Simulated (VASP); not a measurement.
# SnPbO2 in VASP: single point with PBE

Aim: the single point of SnPbO2 with PBE.

Program: VASP 6.6.1. These are calculated values, not measurements. Logs are shortened: lines on timing, memory, paths and dates and some standing lists are left out, and cuts for length are marked.

## 1. The cell of the first run

The cell holds a slab with vacuum, 4 atoms: a = 3.997 Å, b = 3.494 Å, c = 29.144 Å, α = 90.00°, β = 90.00°, γ = 90.00°.

## 2. Single point, PBE

Contents of INCAR:

```
PREC = Accurate
ENCUT = 520
EDIFF = 1E-7
ISMEAR = 0
SIGMA = 0.01
LREAL = F
LASPH = T
NELM = 80
ALGO = Normal
ISIF = 2
LWAVE = F
LCHARG = T
LDIPOL = T
IDIPOL = 3
DIPOL = 0.5 0.5 0.320
GGA = PE
LELF = T
LVHAR = T
LVACPOTAV = T
NBANDS = 28
```

Contents of KPOINTS:

```
Automatic mesh
0
Gamma
  7 8 1
```

Contents of POSCAR:

```
SnPbO2
1.0
    3.9971329229      0.0000000000      0.0000000000
    0.0000000000      3.4944756973      0.0000000000
    0.0000000000      0.0000000000     29.1443815534
Pb Sn O
1 1 2
Direct
   -0.0237183027      0.0000000000      0.3659987174
    0.4837980992      0.5000000000      0.2741677195
    0.3131462590      0.5000000000      0.3442093436
    0.7793479445      0.0000000000      0.2942069567
```

Potentials or basis: VASP PAW PBE potentials, release 64 (Pb_d, Sn_d, O).

The run is started by

```bash
> cat potpaw_PBE.64/Pb_d/POTCAR potpaw_PBE.64/Sn_d/POTCAR potpaw_PBE.64/O/POTCAR > POTCAR
> mpirun -np 1 vasp_std > vasp.out
```

OUTCAR:

```text
PREC = Accurate
   ENCUT = 520
   EDIFF = 1E-7
   ISMEAR = 0
   LREAL = F
   LASPH = T
   NELM = 80
   ISIF = 2
   GGA = PE

 ion  position               nearest neighbor table
   1  0.976  0.000  0.366-   4 2.24   3 2.30   3 2.30   2 3.75   2 3.75   2 3.79   2 3.79
   2  0.484  0.500  0.274-   3 2.15   4 2.19   4 2.19   1 3.75   1 3.75   1 3.79   1 3.79
   3  0.313  0.500  0.344-   2 2.15   1 2.30   1 2.30
   4  0.779  0.000  0.294-   2 2.19   2 2.19   1 2.24

  LATTYP: Found a simple orthorhombic cell.
 ALAT       =     3.4944756973
 B/A-ratio  =     1.1438433886
 C/A-ratio  =     8.3401299874

  Lattice vectors:

 A1 = (   0.0000000000,  -3.4944756973,   0.0000000000)
 A2 = (   3.9971329229,   0.0000000000,   0.0000000000)
 A3 = (   0.0000000000,   0.0000000000,  29.1443815534)

Analysis of symmetry for initial positions (statically):
=====================================================================
 Subroutine PRICEL returns:
 Original cell was already a primitive cell.

 Routine SETGRP: Setting up the symmetry group for a
 simple orthorhombic supercell.

 Subroutine GETGRP returns: Found  2 space group operations
 (whereof  2 operations were pure point group operations)
 out of a pool of  8 trial point group operations.

The static configuration has the point symmetry C_1h.

Analysis of symmetry for dynamics (positions and initial velocities):
=====================================================================
 Subroutine PRICEL returns:
 Original cell was already a primitive cell.

 Routine SETGRP: Setting up the symmetry group for a
 simple orthorhombic supercell.

 Subroutine GETGRP returns: Found  2 space group operations
 (whereof  2 operations were pure point group operations)
 out of a pool of  8 trial point group operations.

The dynamic configuration has the point symmetry C_1h.

 Subroutine INISYM returns: Found  2 space group operations
 (whereof  2 operations are pure point group operations),
 and found     1 'primitive' translations

----------------------------------------------------------------------------------------

                                     Primitive cell

  volume of cell :     407.0853

  direct lattice vectors                    reciprocal lattice vectors
     3.997132923  0.000000000  0.000000000     0.250179321  0.000000000  0.000000000
     0.000000000  3.494475697  0.000000000     0.000000000  0.286165962  0.000000000
     0.000000000  0.000000000 29.144381553     0.000000000  0.000000000  0.034311931

  length of vectors
     3.997132923  3.494475697 29.144381553     0.250179321  0.286165962  0.034311931

  position of ions in fractional coordinates (direct lattice)
     0.976281697  0.000000000  0.365998717
     0.483798099  0.500000000  0.274167719
     0.313146259  0.500000000  0.344209344
     0.779347945  0.000000000  0.294206957

  ion indices of the primitive-cell ions
   primitive index   ion index
                 1           1
                 2           2
                 3           3
                 4           4

----------------------------------------------------------------------------------------

 KPOINTS: Automatic mesh

Automatic generation of k-mesh.
 Grid dimensions read from file:
 generate k-points for:    7    8    1

 Generating k-lattice:

  Cartesian coordinates                     Fractional coordinates (reciprocal lattice)
     0.035739903  0.000000000  0.000000000     0.142857143  0.000000000  0.000000000
     0.000000000  0.035770745  0.000000000     0.000000000  0.125000000  0.000000000
     0.000000000  0.000000000  0.034311931     0.000000000  0.000000000  1.000000000

  Length of vectors
     0.035739903  0.035770745  0.034311931

  Shift w.r.t. Gamma in fractional coordinates (k-lattice)
     0.000000000  0.000000000  0.000000000

 Subroutine IBZKPT returns following result:
 ===========================================

 Found     20 irreducible k-points:

 Following reciprocal coordinates:
            Coordinates               Weight
  0.000000  0.000000  0.000000      1.000000
  0.142857  0.000000  0.000000      2.000000
  0.285714  0.000000  0.000000      2.000000
  0.428571  0.000000  0.000000      2.000000
  0.000000  0.125000  0.000000      2.000000
  0.142857  0.125000  0.000000      4.000000
[... 12 lines left out ...]
  0.285714  0.500000  0.000000      2.000000
  0.428571  0.500000  0.000000      2.000000
   k-points           NKPTS =     20   k-points in BZ     NKDIM =     20   number of bands    NBANDS=     28
   number of dos      NEDOS =    301   number of ions     NIONS =      4
   total plane-waves  NPLWV = 188160
   dimension x,y,z NGX =    30 NGY =   28 NGZ =  224
   dimension x,y,z NGXF=    60 NGYF=   56 NGZF=  448
   ions per type =               1   1   2
   NGX,Y,Z   is equivalent  to a cutoff of  12.48, 13.32, 12.78 a.u.
   NGXF,Y,Z  is equivalent  to a cutoff of  24.95, 26.64, 25.55 a.u.
 SYSTEM =  unknown system
   PREC   = accura    normal or accurate (medium, high low for compatibility)
   ISTART =      0    job   : 0-new  1-cont  2-samecut
   ICHARG =      2    charge: 1-file 2-atom 10-const
   ISPIN  =      1    spin polarized calculation?
   LNONCOLLINEAR =      F non collinear calculations
   LSORBIT =      F    spin-orbit coupling
   LASPH  =      T    aspherical Exc in radial PAW
   ENCUT  =  520.0 eV  38.22 Ry    6.18 a.u.   7.43  6.50 54.19*2*pi/ulx,y,z
   NELM   =     80;   NELMIN=  2; NELMDL= -5     # of ELM steps
   EDIFF  = 0.1E-06   stopping-criterion for ELM
   LREAL  =      F    real-space projection
   EDIFFG = 0.1E-05   stopping-criterion for IOM
   NSW    =      0    number of steps for IOM
   IBRION =     -1    ionic relax: 0-MD 1-quasi-New 2-CG
   NFREE  =      0    steps in history (QN), initial steepest desc. (CG)
   ISIF   =      2    stress and relaxation
   ISYM   =      2    0-nonsym 1-usesym 2-fastsym
   POTIM  = 0.5000    time-step for ionic-motion
   TEBEG  =    0.0;   TEEND  =   0.0 temperature during run
   PSTRESS=    0.0 pullay stress
   NELECT =      40.0000    total number of electrons
   NUPDOWN=      -1.0000    fix difference up-down
   EMIN   =  10.00;   EMAX   =-10.00  energy-range for DOS
   EFERMI =   0.00;   METHOD = LEGACY
   ISMEAR =     0;   SIGMA  =   0.01  broadening in eV -4-tet -1-fermi 0-gaus
   EFERMI_NEDOS =   21; number of points for ismear=-14 and -15
   IALGO  =     38    algorithm
   IMIX   =      4    mixing-type and parameters
     AMIX     =   0.40;   BMIX     =  1.00
     AMIX_MAG =   1.60;   BMIX_MAG =  1.00
  volume/ion in A,a.u.               =     101.77       686.79
  Fermi-wavevector in a.u.,A,eV,Ry     =   0.755439  1.427574  7.764693  0.570689
  Thomas-Fermi vector in A             =   1.853334
   LORBIT       =      0    0 simple, 1 ext, 2 COOP (PROOUT), +10 PAW based schemes
   GGA     = PE    functional components
   LHFCALC =     F    Hartree Fock is set to
   AEXX    =    0.0000 exact exchange contribution
   IVDW    =     0    specifies the selected vdW correction
   LEPSILON=     F    determine dielectric tensor
   LRPA    =     F    only Hartree local field effects (RPA)
 non-spin polarized calculation
 Gauss-broadening in eV      SIGMA  =   0.01
  energy-cutoff  :      520.00
  volume of cell :      407.09
 maximum number of plane-waves:     11017
 NGX is ok and might be reduce to    30
   NGX = 15   NGY = 13   NGZ =109

 number of electron      39.9999998 magnetization

 dipolmoment           0.000000      0.000000     -0.094911 electrons x Angstroem

 Free energy of the ion-electron system (eV)
  ---------------------------------------------------
  ext. energy  EPLUGINS =         0.00000000
  ---------------------------------------------------
  free energy    TOTEN  =       -21.81896349 eV

  energy without entropy =      -21.81896349  energy(sigma->0) =      -21.81896349

 E-fermi :  -2.9955     XC(G=0):  -2.3177

 val. band max:       -3.1057460872   @ k =   0.1429   0.5000   0.0000
 cond. band min:      -0.8616109141   @ k =   0.0000   0.5000   0.0000
 fundamental gap:      2.2441351731
 Fermi energy:        -2.9955135189

 k-point     1 :       0.0000    0.0000    0.0000
  band No.  band energies     occupation
      1     -23.2554      2.00000
      2     -23.0788      2.00000
      3     -23.0407      2.00000
      4     -22.9527      2.00000
      5     -22.9236      2.00000
      6     -20.8533      2.00000
[... 20 lines left out ...]
     27       2.8176      0.00000
     28       2.9037      0.00000

 k-point     2 :       0.1429    0.0000    0.0000
  band No.  band energies     occupation
      1     -23.2572      2.00000
      2     -23.0751      2.00000
      3     -23.0423      2.00000
      4     -22.9533      2.00000
      5     -22.9235      2.00000
      6     -20.8348      2.00000
[... 20 lines left out ...]
     27       2.7703      0.00000
     28       3.0630      0.00000

 k-point     3 :       0.2857    0.0000    0.0000
  band No.  band energies     occupation
      1     -23.2613      2.00000
      2     -23.0671      2.00000
      3     -23.0459      2.00000
      4     -22.9544      2.00000
      5     -22.9231      2.00000
      6     -20.7971      2.00000
[... 20 lines left out ...]
     27       3.3026      0.00000
     28       3.5256      0.00000

 k-point     4 :       0.4286    0.0000    0.0000
  band No.  band energies     occupation
      1     -23.2644      2.00000
      2     -23.0610      2.00000
      3     -23.0488      2.00000
      4     -22.9549      2.00000
      5     -22.9228      2.00000
      6     -20.7704      2.00000
[... 454 lines left out ...]
     27       4.2016      0.00000
     28       4.4520      0.00000

 k-point    19 :       0.2857    0.5000    0.0000
  band No.  band energies     occupation
      1     -23.3042      2.00000
      2     -23.1205      2.00000
      3     -23.0133      2.00000
      4     -22.9810      2.00000
      5     -22.9163      2.00000
      6     -20.5240      2.00000
[... 20 lines left out ...]
     27       4.2803      0.00000
     28       4.9443      0.00000

 k-point    20 :       0.4286    0.5000    0.0000
  band No.  band energies     occupation
      1     -23.3155      2.00000
      2     -23.1227      2.00000
      3     -23.0060      2.00000
      4     -22.9800      2.00000
      5     -22.9168      2.00000
      6     -20.5482      2.00000
[... 20 lines left out ...]
     27       4.9358      0.00000
     28       5.6063      0.00000

------------------------ aborting loop because EDIFF is reached ----------------------------------------

  FORCE on cell =-STRESS in cart. coord.  units (eV):
  Direction    XX          YY          ZZ          XY          YZ          ZX
  --------------------------------------------------------------------------------------
  -------------------------------------------------------------------------------------
  Total       -0.0111196      0.0942263      0.0666833      0.0000000      0.0000000      0.0116071
  in kB       -0.0437639      0.3708489      0.2624474      0.0000000      0.0000000      0.0456824
  external PRESSURE =       0.1965108 kB  Pullay stress =       0.0000000 kB

 VOLUME and BASIS-vectors are now :
 -----------------------------------------------------------------------------
  energy-cutoff  :      520.00
  volume of cell :      407.09
      direct lattice vectors                 reciprocal lattice vectors
     3.997132923  0.000000000  0.000000000     0.250179321  0.000000000  0.000000000
     0.000000000  3.494475697  0.000000000     0.000000000  0.286165962  0.000000000
     0.000000000  0.000000000 29.144381553     0.000000000  0.000000000  0.034311931

 POSITION                                       TOTAL-FORCE (eV/Angst)
 -----------------------------------------------------------------------------------
      3.90233      0.00000     10.66681        -0.014807      0.000000      0.034843
      1.93381      1.74724      7.99045        -0.036167      0.000000     -0.063723
      1.25169      1.74724     10.03177         0.014999      0.000000      0.016916
      3.11516      0.00000      8.57448         0.035975      0.000000      0.011964
 -----------------------------------------------------------------------------------
    total drift:                               -0.001206      0.000000     -0.000554

  FREE ENERGIE OF THE ION-ELECTRON SYSTEM (eV)
  ---------------------------------------------------
  free  energy   TOTEN  =       -21.8189634873 eV

  energy  without entropy=      -21.8189634873  energy(sigma->0) =      -21.81896349

 vacuum level on the upper side and lower side of the slab         1.232         2.462
```

It took 12 min on 1 thread of AMD EPYC 7R43 (Zen 3), shared host; peak memory 0.54 GiB.

What came out:

```
Free energy            : -21.8190 eV
Largest force          : 0.073 eV/Å
Band gap on the k mesh : 2.24 eV (least direct gap 2.27 eV)
```

Forces in eV/Å, atoms in the order of the input:
```
Pb  -0.015  0.000  0.035
Sn  -0.036  0.000 -0.064
O    0.015  0.000  0.017
O    0.036  0.000  0.012
```

Caveat: spin-orbit coupling is left out, which moves the levels of the heavy elements.
